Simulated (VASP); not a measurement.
## AgBr: input slips in a band-gap run and what they do

Aim: see how common mistakes in a band-structure run show up, on AgBr. The starting structure is a measured crystal structure from the Crystallography Open Database. Cell and atoms stay as given unless a step says otherwise.

Program: VASP 6.6.1. Level of theory: Kohn-Sham DFT with plane waves and PAW; LDA. Results are calculated unless marked as measured.

The database entry behind the starting cell differs from later determinations by our own check (about 0.6 % short of the room-temperature cell), so it need not match the best structure at ambient conditions.

**1. Set-up**

It takes space group Fm-3m (No. 225, cubic). Conventional cell: a = 5.740 Å, b = 5.740 Å, c = 5.740 Å, α = 90.00°, β = 90.00°, γ = 90.00°. Nearest to Ag lie 6 Br at 2.87 Å. Nearest to Br lie 6 Ag at 2.87 Å. Farther neighbours and most contacts between anions are not listed.

Structure file:

```cif
data_structure
_symmetry_space_group_name_H-M 'P 1'
_symmetry_Int_Tables_number 1
_cell_length_a 4.0590
_cell_length_b 4.0590
_cell_length_c 4.0590
_cell_angle_alpha 60.000
_cell_angle_beta 60.000
_cell_angle_gamma 60.000
_cell_volume 47.29
loop_
_atom_site_label
_atom_site_type_symbol
_atom_site_fract_x
_atom_site_fract_y
_atom_site_fract_z
_atom_site_occupancy
Ag1 Ag 0.00000 0.00000 0.00000 1
Br2 Br 0.50000 0.50000 0.50000 1
```

**2. Reference bands**

The input, INCAR:

```
SYSTEM = AgBr
PREC = Accurate
ENCUT = 350
EDIFF = 1E-06
NELM = 100
ISMEAR = 0
SIGMA = 0.03
LREAL = .FALSE.
ALGO = Normal
GGA = CA
NBANDS = 21
LORBIT = 11
LWAVE = .FALSE.
LCHARG = .FALSE.
KPAR = 4
```

The input, POSCAR:

```
AgBr
1.0
    0.0000000000      2.8701500000      2.8701500000
    2.8701500000      0.0000000000      2.8701500000
    2.8701500000      2.8701500000      0.0000000000
Ag Br
1 1
Direct
    0.0000000000      0.0000000000      0.0000000000
    0.5000000000      0.5000000000      0.5000000000
```

The input, KPOINTS:

```
Automatic mesh
0
Gamma
6 6 6
0 0 0
```

The input, KPOINTS_OPT:

```
Line mode
10
Line-mode
Reciprocal
  0.00000000   0.00000000   0.00000000 GAMMA
  0.50000000   0.00000000   0.50000000 X

  0.50000000   0.00000000   0.50000000 X
  0.50000000   0.25000000   0.75000000 W

  0.50000000   0.25000000   0.75000000 W
  0.37500000   0.37500000   0.75000000 K

  0.37500000   0.37500000   0.75000000 K
  0.00000000   0.00000000   0.00000000 GAMMA

  0.00000000   0.00000000   0.00000000 GAMMA
  0.50000000   0.50000000   0.50000000 L

  0.50000000   0.50000000   0.50000000 L
  0.62500000   0.25000000   0.62500000 U

  0.62500000   0.25000000   0.62500000 U
  0.50000000   0.25000000   0.75000000 W

  0.50000000   0.25000000   0.75000000 W
  0.50000000   0.50000000   0.50000000 L

  0.50000000   0.50000000   0.50000000 L
  0.37500000   0.37500000   0.75000000 K

  0.62500000   0.25000000   0.62500000 U
  0.50000000   0.00000000   0.50000000 X
```

Potentials, in the order of the species: Ag and Br (LDA family, release 64).

The run is started by

```console
$ mpirun -np 4 vasp_std
```

The program printed:

```text
[banner, memory and clock lines left out]
running    4 mpi-ranks, on    1 nodes
 distrk:  each k-point on    1 cores,    4 groups
 distr:  one band on    1 cores,    1 groups

 POSCAR found type information on POSCAR AgBr
 POSCAR found :  2 types and       2 ions
 LDA part: xc-table for (Slater(with rela. corr.)+CA(PZ))
 , standard interpolation
 POSCAR, INCAR and KPOINTS ok, starting setup
 FFT: planning ... GRIDC
 FFT: planning ... GRID_SOFT
 FFT: planning ... GRID
 WAVECAR not read
 entering main loop
       N       E                     dE             d eps       ncg     rms          rms(c)
DAV:   1     0.759232959572E+02    0.75923E+02   -0.61905E+03   712   0.538E+02
DAV:   2    -0.364967212382E+01   -0.79573E+02   -0.73403E+02   790   0.155E+02
DAV:   3    -0.645835239199E+01   -0.28087E+01   -0.27917E+01   782   0.285E+01
DAV:   4    -0.647259258468E+01   -0.14240E-01   -0.14239E-01   767   0.224E+00
DAV:   5    -0.647272672008E+01   -0.13414E-03   -0.13413E-03   808   0.213E-01    0.616E+00
DAV:   6    -0.636646540477E+01    0.10626E+00   -0.11221E-01   753   0.476E+00    0.414E+00
DAV:   7    -0.635973266319E+01    0.67327E-02   -0.26791E-02   772   0.867E-01    0.165E+00
DAV:   8    -0.635826101997E+01    0.14716E-02   -0.23529E-03   772   0.353E-01    0.183E-01
DAV:   9    -0.635817679601E+01    0.84224E-04   -0.17790E-04   767   0.128E-01    0.332E-02
DAV:  10    -0.635817758118E+01   -0.78517E-06   -0.73746E-06   775   0.330E-02
   1 F= -.63581776E+01 E0= -.63581776E+01  d E =-.135713E-20
 Start KPOINTS_OPT (optional k-point list driver)
k-point batch [1-16\100]
       N       E                     dE             ncg
DAV:   1     0.118011255858E+04   -0.47361E+04      680
DAV:   2    -0.134425084131E+03   -0.13145E+04      757
DAV:   3    -0.179804310953E+03   -0.45379E+02      825
DAV:   4    -0.180061249148E+03   -0.25694E+00      760
DAV:   5    -0.180064345940E+03   -0.30968E-02      867
DAV:   6    -0.180064400455E+03   -0.54515E-04      771
DAV:   7    -0.180064401576E+03   -0.11214E-05      779
DAV:   8    -0.180064401634E+03   -0.57448E-07      509
[...]
k-point batch [97-100\100]
       N       E                     dE             ncg
DAV:   1     0.680105025016E+04   -0.17382E+04      168
DAV:   2     0.647136533581E+04   -0.32968E+03      196
DAV:   3     0.646088142905E+04   -0.10484E+02      208
DAV:   4     0.646081912222E+04   -0.62307E-01      188
DAV:   5     0.646081836790E+04   -0.75432E-03      208
DAV:   6     0.646081835386E+04   -0.14031E-04      207
DAV:   7     0.646081835359E+04   -0.27695E-06      200
```

Run time: 12 s. Hardware: 4 MPI ranks of AMD EPYC 7R43, shared host; peak memory 0.45 GiB; 47 s of CPU time.

Lines that name or quote the potential files are left out of all logs, and their timing lines are given in words.

From OUTCAR (step 2):

```text
ion  position               nearest neighbor table
   1  0.000  0.000  0.000-   2 2.87   2 2.87   2 2.87   2 2.87   2 2.87   2 2.87
   2  0.500  0.500  0.500-   1 2.87   1 2.87   1 2.87   1 2.87   1 2.87   1 2.87

  LATTYP: Found a face centered cubic cell.
 ALAT       =     5.7403000000

 Subroutine GETGRP returns: Found 48 space group operations
 (whereof 48 operations were pure point group operations)

The static configuration has the point symmetry O_h .

 Found     16 irreducible k-points:

   k-points           NKPTS =     16   k-points in BZ     NKDIM =     16   number of bands    NBANDS=     21

   dimension x,y,z NGX =    28 NGY =   28 NGZ =   28
   dimension x,y,z NGXF=    56 NGYF=   56 NGZF=   56

   ENCUT  =  350.0 eV  25.72 Ry    5.07 a.u.   6.19  6.19  6.19*2*pi/ulx,y,z

   NELECT =      18.0000    total number of electrons

 k-points in reciprocal lattice and weights: Automatic mesh
   0.00000000  0.00000000  0.00000000       0.005
   0.16666667  0.00000000  0.00000000       0.037
   0.33333333  0.00000000  0.00000000       0.037
   0.50000000  0.00000000  0.00000000       0.019
   0.16666667  0.16666667  0.00000000       0.028
   0.33333333  0.16666667  0.00000000       0.111
   0.50000000  0.16666667  0.00000000       0.111
  -0.33333333  0.16666667  0.00000000       0.111
  -0.16666667  0.16666667  0.00000000       0.056
[...]
-0.33333333  0.33333333  0.16666667       0.111
  -0.33333333  0.50000000  0.16666667       0.056

 average (electrostatic) potential at core
       1 -74.0899       2 -67.9930

 E-fermi :   3.6875

 k-point     1 :       0.0000    0.0000    0.0000
  band No.  band energies     occupation
    ...
      5       0.6310      2.00000
      6       0.6310      2.00000
      7       1.5651      2.00000
      8       1.5651      2.00000
      9       1.5651      2.00000
     10       3.9010      0.00000
     11      13.3252      0.00000
     12      13.3252      0.00000
     13      13.3252      0.00000
     14      14.3740      0.00000
    ...

 k-point     2 :       0.1667    0.0000    0.0000
  band No.  band energies     occupation
    ...
      5       0.7072      2.00000
      6       0.7072      2.00000
      7       1.1078      2.00000
      8       2.2553      2.00000
      9       2.2553      2.00000
     10       5.2648      0.00000
     11      11.3669      0.00000
     12      12.4760      0.00000
     13      12.4760      0.00000
     14      14.3379      0.00000
    ...

 k-point     3 :       0.3333    0.0000    0.0000
  band No.  band energies     occupation
    ...
      5       0.8652      2.00000
      6       0.8652      2.00000
      7       1.1933      2.00000
      8       3.1185      2.00000
      9       3.1185      2.00000
     10       6.7729      0.00000
     11       9.9574      0.00000
     12      10.7705      0.00000
     13      10.7705      0.00000
     14      14.6010      0.00000
    ...

  Total       -1.3450831     -1.3450831     -1.3450831     -0.0000000      0.0000000     -0.0000000
  in kB      -45.5738716    -45.5738716    -45.5738716     -0.0000000      0.0000000     -0.0000000
  external PRESSURE =     -45.5738716 kB  Pullay stress =       0.0000000 kB

  energy-cutoff  :      350.00
  volume of cell :       47.29
      direct lattice vectors                 reciprocal lattice vectors
     0.000000000  2.870150000  2.870150000    -0.174206923  0.174206923  0.174206923
     2.870150000  0.000000000  2.870150000     0.174206923 -0.174206923  0.174206923
     2.870150000  2.870150000  0.000000000     0.174206923  0.174206923 -0.174206923

 POSITION                                       TOTAL-FORCE (eV/Angst)
 -----------------------------------------------------------------------------------
      0.00000      0.00000      0.00000        -0.000000      0.000000      0.000000
      2.87015      2.87015      2.87015         0.000000      0.000000     -0.000000
 -----------------------------------------------------------------------------------
    total drift:                                0.000000      0.000000      0.000000

  FREE ENERGIE OF THE ION-ELECTRON SYSTEM (eV)
  ---------------------------------------------------
  free  energy   TOTEN  =        -6.3581775812 eV

  energy  without entropy=       -6.3581775812  energy(sigma->0) =       -6.35817758

 total charge
# of ion       s       p       d       tot
------------------------------------------
    1        0.240   0.159   9.327   9.725
    2        1.618   3.164   0.028   4.810
--------------------------------------------------
tot          1.858   3.323   9.355  14.535

[... 3 further parts left out ...]
```

Spin-orbit coupling is off here; it would split degenerate levels. At this level the cell is under a tension of 4.6 GPa, so at these settings it is away from equilibrium.

The reference gap is 0.405 eV.

**3. Bands with a wide metal-type smearing**

A slip made on purpose: a wide metal-type smearing. Against step 2 the input has ISMEAR = 1 and SIGMA = 1 (also changed: NELM).

INCAR: that of step 2 with these lines changed.

```diff
@@ -4,5 +4,5 @@
 EDIFF = 1E-06
-NELM = 100
-ISMEAR = 0
-SIGMA = 0.03
+NELM = 60
+ISMEAR = 1
+SIGMA = 1
 LREAL = .FALSE.
```

POSCAR is that of step 2.

KPOINTS is that of step 2.

KPOINTS_OPT is that of step 2.

The run is started by

```console
$ mpirun -np 4 vasp_std
```

The program printed:

```text
[... set-up lines as in an earlier step ...]
 entering main loop
       N       E                     dE             d eps       ncg     rms          rms(c)
DAV:   1     0.758761878814E+02    0.75876E+02   -0.61905E+03   712   0.538E+02
DAV:   2    -0.360166293676E+01   -0.79478E+02   -0.73200E+02   790   0.154E+02
DAV:   3    -0.641041173642E+01   -0.28087E+01   -0.27910E+01   782   0.285E+01
DAV:   4    -0.642466753721E+01   -0.14256E-01   -0.14254E-01   767   0.225E+00
[...]
DAV:   8    -0.631812829549E+01    0.12587E-02   -0.33806E-03   787   0.440E-01    0.153E-01
DAV:   9    -0.631803447525E+01    0.93820E-04   -0.27185E-04   782   0.155E-01    0.302E-02
DAV:  10    -0.631803384977E+01    0.62548E-06   -0.96304E-06   767   0.423E-02
   1 F= -.63180338E+01 E0= -.63540682E+01  d E =0.108103E+00
 Start KPOINTS_OPT (optional k-point list driver)
k-point batch [1-16\100]
       N       E                     dE             ncg
DAV:   1     0.118040894042E+04   -0.47358E+04      680
DAV:   2    -0.134279490746E+03   -0.13147E+04      757
DAV:   3    -0.179687069552E+03   -0.45408E+02      825
DAV:   4    -0.179944100279E+03   -0.25703E+00      760
DAV:   5    -0.179947194878E+03   -0.30946E-02      867
DAV:   6    -0.179947249310E+03   -0.54432E-04      771
DAV:   7    -0.179947250420E+03   -0.11094E-05      771
DAV:   8    -0.179947250484E+03   -0.64623E-07      504
[...]
k-point batch [97-100\100]
       N       E                     dE             ncg
DAV:   1     0.680110265722E+04   -0.17381E+04      168
DAV:   2     0.647140985614E+04   -0.32969E+03      196
DAV:   3     0.646092036144E+04   -0.10489E+02      208
DAV:   4     0.646085804172E+04   -0.62320E-01      188
DAV:   5     0.646085728801E+04   -0.75371E-03      208
DAV:   6     0.646085727400E+04   -0.14005E-04      207
DAV:   7     0.646085727373E+04   -0.27613E-06      200
```

Elapsed: 15 s, on 4 MPI ranks; peak memory 0.44 GiB.

From OUTCAR (step 3):

```text
  Total       -1.4390954     -1.4390954     -1.4390954     -0.0000000      0.0000000      0.0000000
  in kB      -48.7591788    -48.7591788    -48.7591788     -0.0000000      0.0000000      0.0000000
  external PRESSURE =     -48.7591788 kB  Pullay stress =       0.0000000 kB

 POSITION                                       TOTAL-FORCE (eV/Angst)
 -----------------------------------------------------------------------------------
      0.00000      0.00000      0.00000        -0.000000     -0.000000      0.000000
      2.87015      2.87015      2.87015         0.000000      0.000000      0.000000
 -----------------------------------------------------------------------------------
    total drift:                                0.000000      0.000000      0.000000

  FREE ENERGIE OF THE ION-ELECTRON SYSTEM (eV)
  ---------------------------------------------------
  free  energy   TOTEN  =        -6.3180338498 eV

  energy  without entropy=       -6.4261367971  energy(sigma->0) =       -6.35406817

[... 2 parts as in an earlier step ...]

[... 1 further part left out ...]
[key lines of the parts left out:]
E-fermi :   3.8712
```

With a wide metal-type smearing the gap is 0.407 eV, +0.002 eV from the reference.

**4. Bands with one electron missing**

A slip made on purpose: one electron missing. Against step 2 the input has NELECT = 17 (also changed: NELM).

INCAR: that of step 3 with these lines changed.

```diff
@@ -5,4 +5,4 @@
 NELM = 60
-ISMEAR = 1
-SIGMA = 1
+ISMEAR = 0
+SIGMA = 0.03
 LREAL = .FALSE.
@@ -15 +15,2 @@
 KPAR = 4
+NELECT = 17
```

POSCAR is that of step 3.

KPOINTS is that of step 3.

KPOINTS_OPT is that of step 3.

The run is started by

```console
$ mpirun -np 4 vasp_std
```

The program printed:

```text
[... set-up lines as in an earlier step ...]
 entering main loop
       N       E                     dE             d eps       ncg     rms          rms(c)
DAV:   1     0.657249549775E+02    0.65725E+02   -0.53839E+03   712   0.485E+02
DAV:   2    -0.713209018841E+01   -0.72857E+02   -0.66946E+02   790   0.144E+02
DAV:   3    -0.972881452368E+01   -0.25967E+01   -0.25713E+01   782   0.267E+01
DAV:   4    -0.974234422927E+01   -0.13530E-01   -0.13528E-01   767   0.212E+00
DAV:   5    -0.974247249511E+01   -0.12827E-03   -0.12826E-03   808   0.203E-01BRMIX: very serious problems
 the old and the new charge density differ
 old charge density:    18.00000 new   17.00000
BRMIX: very serious problems
 the old and the new charge density differ
 old charge density:    18.00000 new   17.00000
BRMIX: very serious problems
 the old and the new charge density differ
 old charge density:    18.00000 new   17.00000
BRMIX: very serious problems
 the old and the new charge density differ
 old charge density:    18.00000 new   17.00000
    0.682E+00
[...]
DAV:  11    -0.916210729219E+01    0.62353E-06   -0.34434E-05   787   0.581E-02    0.894E-03
DAV:  12    -0.916210714882E+01    0.14337E-06   -0.31063E-06   779   0.109E-02
   1 F= -.91621071E+01 E0= -.91600052E+01  d E =-.420392E-02
 Start KPOINTS_OPT (optional k-point list driver)
k-point batch [1-16\100]
       N       E                     dE             ncg
DAV:   1     0.866963823204E+03   -0.45372E+04      680
DAV:   2    -0.304227387074E+03   -0.11712E+04      757
DAV:   3    -0.343967005263E+03   -0.39740E+02      820
DAV:   4    -0.344228558081E+03   -0.26155E+00      752
DAV:   5    -0.344232235334E+03   -0.36773E-02      878
DAV:   6    -0.344232313300E+03   -0.77966E-04      737
DAV:   7    -0.344232315220E+03   -0.19195E-05      838
DAV:   8    -0.344232315289E+03   -0.68924E-07      548
[...]
k-point batch [97-100\100]
       N       E                     dE             ncg
DAV:   1     0.610237918459E+04   -0.16173E+04      168
DAV:   2     0.580733497010E+04   -0.29504E+03      196
DAV:   3     0.579777100736E+04   -0.95640E+01      208
DAV:   4     0.579770661496E+04   -0.64392E-01      188
DAV:   5     0.579770572774E+04   -0.88722E-03      224
DAV:   6     0.579770570920E+04   -0.18545E-04      209
DAV:   7     0.579770570875E+04   -0.44747E-06      216
```

Elapsed: 14 s, on 4 MPI ranks; peak memory 0.44 GiB.

From OUTCAR (step 4):

```text
  Total      -13.1244887    -13.1244887    -13.1244887      0.0000000     -0.0000000     -0.0000000
  in kB     -444.6816373   -444.6816373   -444.6816373      0.0000000     -0.0000000     -0.0000000
  external PRESSURE =    -444.6816373 kB  Pullay stress =       0.0000000 kB

 POSITION                                       TOTAL-FORCE (eV/Angst)
 -----------------------------------------------------------------------------------
      0.00000      0.00000      0.00000         0.000000      0.000000     -0.000000
      2.87015      2.87015      2.87015         0.000000      0.000000      0.000000
 -----------------------------------------------------------------------------------
    total drift:                                0.000000      0.000000      0.000000

  FREE ENERGIE OF THE ION-ELECTRON SYSTEM (eV)
  ---------------------------------------------------
  free  energy   TOTEN  =        -9.1621071488 eV

  energy  without entropy=       -9.1579032275  energy(sigma->0) =       -9.16000519

[... 2 parts as in an earlier step ...]

[... 1 further part left out ...]
[key lines of the parts left out:]
E-fermi :   2.2009
```

With one electron missing there is no gap to read, since by its occupations the run counts as a metal (its levels may still leave one).

[end of part 1 of 2]

[Lines on the potential files, build, host, timing and source positions are cut from VASP's logs without a mark.]

[Logs are printed without paths, hosts, clocks, repeated set-up lines and the standing remarks that a program may print on its own settings, such as how far it seeks lower states.]

[Hosts, paths, dates, database ids (printed as entryN), source tags and the programs' standing remarks are cut or masked in the printed files.]
